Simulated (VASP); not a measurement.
# SrAl2 (Fd-3m) in VASP: further runs, part 2 of 2

VASP 6.6.1. Earlier steps stand in the parts before.

## Step 3: Relaxation of cell and atoms, PBEsol

This run uses another cell than the first one, of 23.46 Å³/atom.

The input, INCAR:

```
SYSTEM = SrAl2
PREC = Accurate ; ENCUT = 600
EDIFF = 1E-6 ; ISMEAR = 1
SIGMA = 0.05 ; LREAL = .FALSE.
LASPH = .TRUE. ; NELM = 60
ALGO = Normal ; ISIF = 3
LWAVE = .FALSE. ; LCHARG = .FALSE.
GGA = PS ; IBRION = 2
NSW = 80 ; EDIFFG = -0.01
```

The input, KPOINTS:

```
Automatic mesh
0
G
  5 5 5
  0 0 0
```

The input, POSCAR:

```
SrAl2
1.0
    0.0000000000      4.1287469700      4.1287469700
    4.1287469700      0.0000000000      4.1287469700
    4.1287469700      4.1287469700      0.0000000000
Sr Al
2 4
Direct
    0.0000000000      0.0000000000      0.0000000000
    0.2500000000      0.2500000000      0.2500000000
    0.6250000000      0.6250000000      0.6250000000
    0.1250000000      0.6250000000      0.6250000000
    0.6250000000      0.1250000000      0.6250000000
    0.6250000000      0.6250000000      0.1250000000
```

Potentials or basis: VASP PAW PBE potentials, release 64 (Sr_sv, Al).

Run with:

```sh
cat potpaw_PBE.64/Sr_sv/POTCAR potpaw_PBE.64/Al/POTCAR > POTCAR
mpirun -np 1 vasp_std > vasp.out
```

OUTCAR:

```text
SYSTEM = SrAl2
   PREC = Accurate
   ENCUT = 600
   EDIFF = 1E-6
   ISMEAR = 1
   LREAL = .FALSE.
   LASPH = .TRUE.
   NELM = 60
   ISIF = 3
   GGA = PS
   IBRION = 2
   NSW = 80
   EDIFFG = -0.01

 ion  position               nearest neighbor table
   1  0.000  0.000  0.000-   3 3.42   3 3.42   3 3.42   4 3.42   5 3.42   6 3.42   6 3.42   4 3.42
                             5 3.42   5 3.42   4 3.42   6 3.42   2 3.58   2 3.58   2 3.58   2 3.58
   2  0.250  0.250  0.250-   4 3.42   5 3.42   6 3.42   3 3.42   3 3.42   3 3.42   4 3.42   4 3.42
                             6 3.42   5 3.42   5 3.42   6 3.42   1 3.58   1 3.58   1 3.58   1 3.58
   3  0.625  0.625  0.625-   4 2.92   5 2.92   6 2.92   6 2.92   5 2.92   4 2.92   1 3.42   2 3.42
                             1 3.42   2 3.42   1 3.42   2 3.42
   4  0.125  0.625  0.625-   3 2.92   6 2.92   5 2.92   3 2.92   5 2.92   6 2.92   1 3.42   2 3.42
                             2 3.42   1 3.42   2 3.42   1 3.42
   5  0.625  0.125  0.625-   3 2.92   6 2.92   3 2.92   4 2.92   6 2.92   4 2.92   1 3.42   2 3.42
                             1 3.42   2 3.42   1 3.42   2 3.42
   6  0.625  0.625  0.125-   3 2.92   3 2.92   4 2.92   5 2.92   5 2.92   4 2.92   1 3.42   2 3.42
                             1 3.42   2 3.42   1 3.42   2 3.42

  LATTYP: Found a face centered cubic cell.
 ALAT       =     8.2574939400

  Lattice vectors:

 A1 = (   0.0000000000,   4.1287469700,   4.1287469700)
 A2 = (   4.1287469700,   0.0000000000,   4.1287469700)
 A3 = (   4.1287469700,   4.1287469700,   0.0000000000)

Analysis of symmetry for initial positions (statically):
=====================================================================
 Subroutine PRICEL returns:
 Original cell was already a primitive cell.

 Routine SETGRP: Setting up the symmetry group for a
 face centered cubic supercell.

 Subroutine GETGRP returns: Found 48 space group operations
 (whereof 24 operations were pure point group operations)
 out of a pool of 48 trial point group operations.

The static configuration has the point symmetry T_d .
 The point group associated with its full space group is O_h .

Analysis of symmetry for dynamics (positions and initial velocities):
=====================================================================
 Subroutine PRICEL returns:
 Original cell was already a primitive cell.

 Routine SETGRP: Setting up the symmetry group for a
 face centered cubic supercell.

 Subroutine GETGRP returns: Found 48 space group operations
 (whereof 24 operations were pure point group operations)
 out of a pool of 48 trial point group operations.

The dynamic configuration has the point symmetry T_d .
 The point group associated with its full space group is O_h .

 Subroutine INISYM returns: Found 48 space group operations
 (whereof 24 operations are pure point group operations),
 and found     1 'primitive' translations

----------------------------------------------------------------------------------------

                                     Primitive cell

[... 127 lines left out ...]
  ---------------------------------------------------
  ext. energy  EPLUGINS =         0.00000000
  ---------------------------------------------------
  free energy    TOTEN  =       -21.66899908 eV

  energy without entropy =      -21.66682119  energy(sigma->0) =      -21.66827311

------------------------ aborting loop because EDIFF is reached ----------------------------------------

  FORCE on cell =-STRESS in cart. coord.  units (eV):
  Direction    XX          YY          ZZ          XY          YZ          ZX
  --------------------------------------------------------------------------------------
  -------------------------------------------------------------------------------------
  Total       -0.8520453     -0.8520453     -0.8520453     -0.0000000      0.0000000      0.0000000
  in kB       -9.6981401     -9.6981401     -9.6981401     -0.0000000      0.0000000      0.0000000
  external PRESSURE =      -9.6981401 kB  Pullay stress =       0.0000000 kB

 VOLUME and BASIS-vectors are now :
 -----------------------------------------------------------------------------
  energy-cutoff  :      600.00
  volume of cell :      140.76
      direct lattice vectors                 reciprocal lattice vectors
     0.000000000  4.128746970  4.128746970    -0.121102117  0.121102117  0.121102117
     4.128746970  0.000000000  4.128746970     0.121102117 -0.121102117  0.121102117
     4.128746970  4.128746970  0.000000000     0.121102117  0.121102117 -0.121102117

 POSITION                                       TOTAL-FORCE (eV/Angst)
 -----------------------------------------------------------------------------------
      0.00000      0.00000      0.00000         0.000000     -0.000000      0.000000
      2.06437      2.06437      2.06437        -0.000000      0.000000     -0.000000
      5.16093      5.16093      5.16093         0.000000      0.000000      0.000000
      5.16093      3.09656      3.09656         0.000000      0.000000      0.000000
      3.09656      5.16093      3.09656         0.000000      0.000000      0.000000
      3.09656      3.09656      5.16093         0.000000      0.000000      0.000000
 -----------------------------------------------------------------------------------
    total drift:                               -0.000000      0.000000     -0.000000

  FREE ENERGIE OF THE ION-ELECTRON SYSTEM (eV)
  ---------------------------------------------------
  free  energy   TOTEN  =       -21.6689990758 eV

  energy  without entropy=      -21.6668211892  energy(sigma->0) =      -21.66827311

--------------------------------------- Ionic step        2  -------------------------------------------

 number of electron      32.0000000 magnetization

 Free energy of the ion-electron system (eV)
  ---------------------------------------------------
  ext. energy  EPLUGINS =         0.00000000
  ---------------------------------------------------
  free energy    TOTEN  =       -21.67789172 eV

  energy without entropy =      -21.67574437  energy(sigma->0) =      -21.67717593

 E-fermi :   4.9493     XC(G=0):  -9.6114

 val. band max:        4.9479260280   @ k =  -0.2000   0.2000   0.0000
 cond. band min:       5.0323903204   @ k =  -0.4000   0.4000   0.0000
 fundamental gap:      0.0844642924
 Fermi energy:         4.9493111350

 k-point     1 :       0.0000    0.0000    0.0000
  band No.  band energies     occupation
      1     -30.1232      2.00000
      2     -30.0193      2.00000
      3     -12.3714      2.00000
      4     -12.3714      2.00000
      5     -12.3714      2.00000
      6     -12.0728      2.00000
[... 219 lines left out ...]
     19       6.8829      0.00000
     20       6.9998      0.00000

------------------------ aborting loop because EDIFF is reached ----------------------------------------

  FORCE on cell =-STRESS in cart. coord.  units (eV):
  Direction    XX          YY          ZZ          XY          YZ          ZX
  --------------------------------------------------------------------------------------
  -------------------------------------------------------------------------------------
  Total       -0.0027707     -0.0027707     -0.0027707     -0.0000000      0.0000000      0.0000000
  in kB       -0.0321938     -0.0321938     -0.0321938     -0.0000000      0.0000000      0.0000000
  external PRESSURE =      -0.0321938 kB  Pullay stress =       0.0000000 kB

 VOLUME and BASIS-vectors are now :
 -----------------------------------------------------------------------------
  energy-cutoff  :      600.00
  volume of cell :      137.89
      direct lattice vectors                 reciprocal lattice vectors
    -0.000000000  4.100461664  4.100461664    -0.121937489  0.121937489  0.121937489
     4.100461664  0.000000000  4.100461664     0.121937489 -0.121937489  0.121937489
     4.100461664  4.100461664  0.000000000     0.121937489  0.121937489 -0.121937489

 POSITION                                       TOTAL-FORCE (eV/Angst)
 -----------------------------------------------------------------------------------
      4.10046      8.20092      4.10046        -0.000000     -0.000000     -0.000000
      2.05023      2.05023      2.05023         0.000000      0.000000      0.000000
      5.12558      5.12558      5.12558         0.000000     -0.000000      0.000000
      5.12558      3.07535      3.07535         0.000000     -0.000000     -0.000000
      3.07535      5.12558      3.07535         0.000000     -0.000000     -0.000000
      3.07535      3.07535      5.12558         0.000000     -0.000000      0.000000
 -----------------------------------------------------------------------------------
    total drift:                               -0.000000     -0.000000     -0.000000

  FREE ENERGIE OF THE ION-ELECTRON SYSTEM (eV)
  ---------------------------------------------------
  free  energy   TOTEN  =       -21.6778917155 eV

  energy  without entropy=      -21.6757443688  energy(sigma->0) =      -21.67717593

 reached required accuracy - stopping structural energy minimisation
```

Run time: 2.4 min. Hardware: 1 thread of Intel Xeon 8259CL, shared host; peak memory 0.34 GiB.

What came out:

```
Free energy                           : -21.6779 eV
Relaxed volume                        : 22.98 Å³/atom
Relaxed cell                          : a = 5.799 Å, b = 5.799 Å, c = 5.799 Å, α = 60.00°, β = 60.00°, γ = 60.00°
Space group after relaxing (to 0.1 Å) : Fd-3m (No. 227)
Energy gained by relaxing             : 1.5 meV/atom
Ionic steps                           : 2
Pressure after relaxing               : 0.0 GPa
Band gap on the k mesh                : zero (bands 16 and 17 overlap by 1.91 eV)
```

Step by step:
```csv
step,energy change (eV),largest force (eV/Å),pressure (GPa),volume (Å³)
1,0.0000,0.0000,-0.97,140.76
2,-0.0089,0.0000,0.00,137.89
```

Final structure:
```
Sr Al
1.0
     0.00000    4.10046    4.10046
     4.10046    0.00000    4.10046
     4.10046    4.10046    0.00000
Sr Al
2 4
Direct
  0.00000 0.00000 0.00000
  0.25000 0.25000 0.25000
  0.62500 0.62500 0.62500
  0.12500 0.62500 0.62500
  0.62500 0.12500 0.62500
  0.62500 0.62500 0.12500
```

Caveat: the PAW data sets were made with another functional, which shifts forces and pressure a little.
